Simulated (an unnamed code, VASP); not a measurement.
# Li2GeTeO6 in two plane-wave programs

Wanted: the spread between two codes on one cell, functional and k mesh. The cell is taken from a series of runs on this material, whose earlier steps may have relaxed or scaled it; both programs get it as it stands.

Main program and level: unnamed code; plane waves, with VASP 6.6.1 beside it; G0W0 gap at PBEsol.

## Step 1: Set-up

It takes space group R3 (No. 146, trigonal). The conventional cell has a = 5.080 Å, b = 5.080 Å, c = 14.632 Å, α = 90.00°, β = 90.00°, γ = 120.00°. Nearest to Li lie 6 O at 2.05 to 2.42 Å. Li has 6 O at 2.07 to 2.42 Å nearest. Nearest to Ge lie 6 O at 1.91 to 1.96 Å. Nearest to Te lie 6 O at 1.95 to 1.97 Å. O has 1 Te at 1.95 Å and 1 Ge at 1.96 Å and 2 Li at 2.05 to 2.42 Å nearest. Nearest to O lie 1 Ge at 1.91 Å and 1 Te at 1.97 Å and 2 Li at 2.07 to 2.42 Å. Farther neighbours and most contacts between anions are not listed.

## Step 2: unnamed code: G0W0 gap, PBEsol

The unnamed code runs on its default PAW (the set named soft_2) files.

Quasiparticle shifts depend on high empty states and on the cores, so they are the hardest test of two PAW sets.

input.yaml reads:

```yaml
crystal:
  lattice:
    - [2.540211158, 1.4665915959, 4.8774720419]
    - [-2.540211158, 1.4665915959, 4.8774720419]
    - [0.0, -2.9331831918, 4.8774720419]
  atoms:
    - { symbol: Li, position: [0.133213, 0.133213, 0.133213] }
    - { symbol: Li, position: [0.868459, 0.868459, 0.868459] }
    - { symbol: Ge, position: [0.660085, 0.660085, 0.660085] }
    - { symbol: Te, position: [0.340161, 0.340161, 0.340161] }
    - { symbol: O, position: [0.449099, 0.05992, 0.715354] }
    - { symbol: O, position: [0.05992, 0.715354, 0.449099] }
    - { symbol: O, position: [0.715354, 0.449099, 0.05992] }
    - { symbol: O, position: [0.549698, 0.933129, 0.294983] }
    - { symbol: O, position: [0.933129, 0.294983, 0.549698] }
    - { symbol: O, position: [0.294983, 0.549698, 0.933129] }
kpoints:
  mp_grid: { grid: [2, 2, 2] }
hamiltonian:
  xc: pbesol
scf:
  occupations: { method: fixed }
gw:
  n_empty_bands: 72
  ecut_chi: 114.29
  qp_bands: [v2, c2]
  qp_kpoints: [[0.5, 0.0, 0.0], [0.0, 0.0, 0.0]]
  screening: { model: contour_deformation }
```

Started as:

```sh
$ dft run input.yaml --threads 4 --pin off --max-ram 7372MiB --backend cpu --events-out ev --progress --plain --runs-dir out
```

Numbers of over 12 decimals in the logs are rounded to 6 here.

The log of the run:

```text
Engine: dft, aarch64-unknown-linux-gnu
Pseudopotentials: kind: paw
Pseudopotential: Li, paw, valence charge 3, recommended cutoff 420 eV (normal), Li.paw
Pseudopotential: Ge, paw, valence charge 14, recommended cutoff 420 eV (normal), Ge.paw
Pseudopotential: Te, paw, valence charge 16, recommended cutoff 420 eV (normal), Te.paw
Pseudopotential: O, paw, valence charge 6, recommended cutoff 420 eV (normal), O.paw
Functional definition: PBEsol
  exchange = pbesol_x
  correlation = pbesol_c
Crystal: 10 atoms, lattice volume = 109.025 Å³
Basis set: ecut = 420 eV, 2135 PW (Γ)
Bands: 46, of which v1, the nominal top of the filled ones, is band 36 counted from 1 (35 counted from 0)
Symmetry: 3 space group operations
Space group: R3 (ITA 146), of the structure as read, at distance tolerance 4.8e-5 Å
k-points: 4 of 8
Non-local potential: Li, projectors of the file, l = 0: 3, l = 1: 2, l = 2: 1
Non-local potential: Ge, projectors of the file, l = 0: 2, l = 1: 2, l = 2: 3, l = 3: 1
Non-local potential: Te, projectors of the file, l = 0: 2, l = 1: 2, l = 2: 2, l = 3: 2
Non-local potential: O, projectors of the file, l = 0: 2, l = 1: 2, l = 2: 1
PAW form: soft (Blöchl's): semilocal exchange-correlation on the pseudo side does not see the compensation charge
PAW frozen core: Ge, regenerated for the run's functional, and the local potential with it (the file was generated under x = pbe(κ = 0.804, μ = 0.219515), c = pbe(β = 0.066725))
PAW frozen core: Te, regenerated for the run's functional, and the local potential with it (the file was generated under x = pbe(κ = 0.804, μ = 0.219515), c = pbe(β = 0.066725))
PAW frozen core: O, regenerated for the run's functional, and the local potential with it (the file was generated under x = pbe(κ = 0.804, μ = 0.219515), c = pbe(β = 0.066725))
PAW one-centre angular grid: Li, 110 points (default); XC on 64 Gauss nodes
PAW one-centre angular grid: Ge, 590 points (default); XC on 64 Gauss nodes
PAW one-centre angular grid: Te, 590 points (default); XC on 64 Gauss nodes
PAW one-centre angular grid: O, 110 points (default); XC on 64 Gauss nodes
Initial density: superposition of atomic densities (neutral atoms: chi_scale 0, normalization atom), corrected by the library's trained network
Initial wavefunctions: pseudopotential atomic-orbital guess
Functional: x = pbesol(κ = 0.804, μ = 0.123457), c = pbesol(β = 0.046)
SCF iter   1: F=—  HF=-14927.348975 eV  |F-HF|=—  |Δ(HF+E_count)|=         —  Δρ=1.37e-2  dr2=1.60e-1  ethr=1.77e-3  ⟨swp⟩=5.0  Hψ=685  notcnv=0  defer=32
preconditioner: auto → Resta (q_TF=auto, 2.546 Å⁻¹)  ε∞=3.3  [insulator: Δε(μ)=2.993 eV  Ē_g=17.992 eV  n_scr=26 (ndim 8)  ℏωp=27.1 eV  f_vac=0.051  ε∞_Penn≈3.3]
SCF iter   2: F=—  HF=-14927.300616 eV  |F-HF|=—  |Δ(HF+E_count)|=   4.84e-2  Δρ=1.96e-3  dr2=1.69e-3  ethr=2.23e-4  ⟨swp⟩=2.0  Hψ=273  notcnv=0  defer=32
SCF iter   3: F=—  HF=-14927.300408 eV  |F-HF|=—  |Δ(HF+E_count)|=   2.08e-4  Δρ=9.22e-4  dr2=4.96e-4  ethr=2.35e-6  ⟨swp⟩=2.0  Hψ=317  notcnv=0  defer=32
SCF iter   4: F=—  HF=-14927.300540 eV  |F-HF|=—  |Δ(HF+E_count)|=   1.32e-4  Δρ=3.70e-4  dr2=9.92e-5  ethr=6.89e-7  ⟨swp⟩=2.0  Hψ=213  notcnv=0  defer=31
SCF iter   5: F=—  HF=-14927.300547 eV  |F-HF|=—  |Δ(HF+E_count)|=   7.06e-6  Δρ=9.97e-5  dr2=1.01e-5  ethr=1.38e-7  ⟨swp⟩=2.8  Hψ=322  notcnv=0  defer=26
SCF iter   6: F=—  HF=-14927.300553 eV  |F-HF|=—  |Δ(HF+E_count)|=   6.21e-6  Δρ=4.13e-5  dr2=1.64e-6  ethr=1.41e-8  ⟨swp⟩=2.0  Hψ=229  notcnv=0  defer=27
SCF iter   7: F=—  HF=-14927.300554 eV  |F-HF|=—  |Δ(HF+E_count)|=   4.23e-7  Δρ=1.65e-5  dr2=2.50e-7  ethr=2.27e-9  ⟨swp⟩=2.0  Hψ=237  notcnv=0  defer=27
SCF iter   8: F=-14927.300554 eV  HF=-14927.300554 eV  |F-HF|=1.89e-8  |Δ(HF+E_count)|=   1.27e-7  Δρ=3.89e-6  dr2=1.52e-8  ethr=1.39e-10  ⟨swp⟩=12.5  Hψ=782  notcnv=0
SCF 1 converged in 8 iterations: F = -14927.300554 eV  dr2 = 1.52e-8
  greatest PAW one-centre occupation: 1.000 electrons in one spin orbital (limit 2), on the Li atom at site 0 (counted from 0), in its partial waves of l = 0
NSCF: frozen V_eff on 4 k-points
G₀W₀ screening: q 1/4
[... further progress lines ...]
NSCF: frozen V_eff on 1 k-points
NSCF: frozen V_eff on 1 k-points
[...]
SCF converged after 8 iterations
Free energy (F): -14927.300554 eV
Harris-Foulkes:  -14927.300554 eV  (|F-HF|=1.89e-8)
Internal energy: -14927.300554 eV  (E = F + TS)
E sigma→0 (E₀):  -14927.300554 eV
Fermi energy:    5.663794 eV
--- Per-component energies (eV) ---
  E_band       = -654.818479
  E_kinetic    = 1390.385717
  E_local      = -6726.367371  (includes V_loc(G=0)·N_el)
  E_nonlocal   = 343.841556
  E_hartree    = 3022.407348
  E_xc         = -656.406279
  E_vxc        = -757.830384  (∫ρ·V_xc dr)
  E_paw        = -7528.798157  (= ΣΔE_a)
  E_vpaw       = -949.681766  (= ΣTr[D̂ρ^β])
  E_aug_tail   = 0.015065  (compensation charges beyond the density's cutoff)
  E_ewald      = -4773.882911
  E_core_change = 1.504479  (= ΣΔE_core)
  E_smearing   = -0.000000  (= −TS)
  E_closure    = 0.000000  (closes the sum)
  Σ components = -14927.300554   (vs F -14927.300554, Δ=0.00e0)
--- Band table (eV) ---
  k-point 0: bands = [... 32 lower, 5.3321, 5.4282, 5.5576, 5.5576, 8.7302, 11.6879, 12.6992, 14.3908, ... 6 higher]
  k-point 1: bands = [... 32 lower, 5.1551, 5.4260, 5.5767, 5.6638, 9.9264, 11.6611, 13.6592, 13.7283, ... 6 higher]
  k-point 2: bands = [... 32 lower, 5.1215, 5.2514, 5.5268, 5.6515, 10.0360, 11.8315, 13.4586, 13.5550, ... 6 higher]
  k-point 3: bands = [... 32 lower, 5.2930, 5.2930, 5.5107, 5.5107, 9.4870, 11.6378, 12.5179, 14.7142, ... 6 higher]
--- G₀W₀: contour deformation, 6 samples at zero and on the imaginary axis and 1 off it, 8 q-points, 72 empty bands' worth ---
  eigenvalues of the whole cell's RPA ε∞ on this k-mesh (on a slab, of 1 + 4πα/V) = 3.0745, 4.1272, 4.1272; static W/v taken at q = 0 is 0.263478
  bands read: the sum over 108 bands ends inside a degenerate multiplet in 2 slots, whose members it reads at an even weight; the widest, k=0: bands 108 to 109 (counted from 1) at 1/2 each
    ik  band        ε_KS         Σx   Σc(E_QP)       V_xc       Z   E_QP_lin       E_QP  E_QP is
     0    35      5.5576   -26.4643     5.5332   -20.3811  0.7485     5.0021     5.0076  root
     0    36      5.5576   -26.4643     5.5332   -20.3811  0.7485     5.0021     5.0076  root
     0    37      8.7302   -14.7419    -2.8197   -19.2929  0.7996    10.5035    10.4615  root
     0    38     11.6879   -14.2762    -3.6658   -20.1345  0.7891    13.9792    13.8804  root
     1    35      5.5767   -26.3235     5.4850   -20.3071  0.7480     5.0402     5.0453  root
     1    36      5.6638   -26.4690     5.4572   -20.5045  0.7492     5.1520     5.1565  root
     1    37      9.9264   -16.2568    -3.0410   -21.3825  0.7858    12.0877    12.0111  root
     1    38     11.6611   -14.1702    -3.5476   -19.8593  0.7927    13.8905    13.8025  root
```

The job ended after 4.6 s (4 threads of Arm Neoverse V1, shared host; peak memory 0.48 GiB).

In the SCF lines HF is the Harris–Foulkes energy and dr2 the Hartree energy of the density residual, in eV; the loop may stop once dr2 is under the threshold and the program's other checks hold. Hψ counts applications of the Hamiltonian.

[end of part 1 of 2]

[Lines on the potential files, build, host, timing and source positions are cut from VASP's logs without a mark.]

[Logs are printed without paths, hosts, clocks, repeated set-up lines and the standing remarks that a program may print on its own settings, such as how far it seeks lower states.]

[Hosts, paths, dates, database ids (printed as entryN), source tags and the programs' standing remarks are cut or masked in the printed files.]
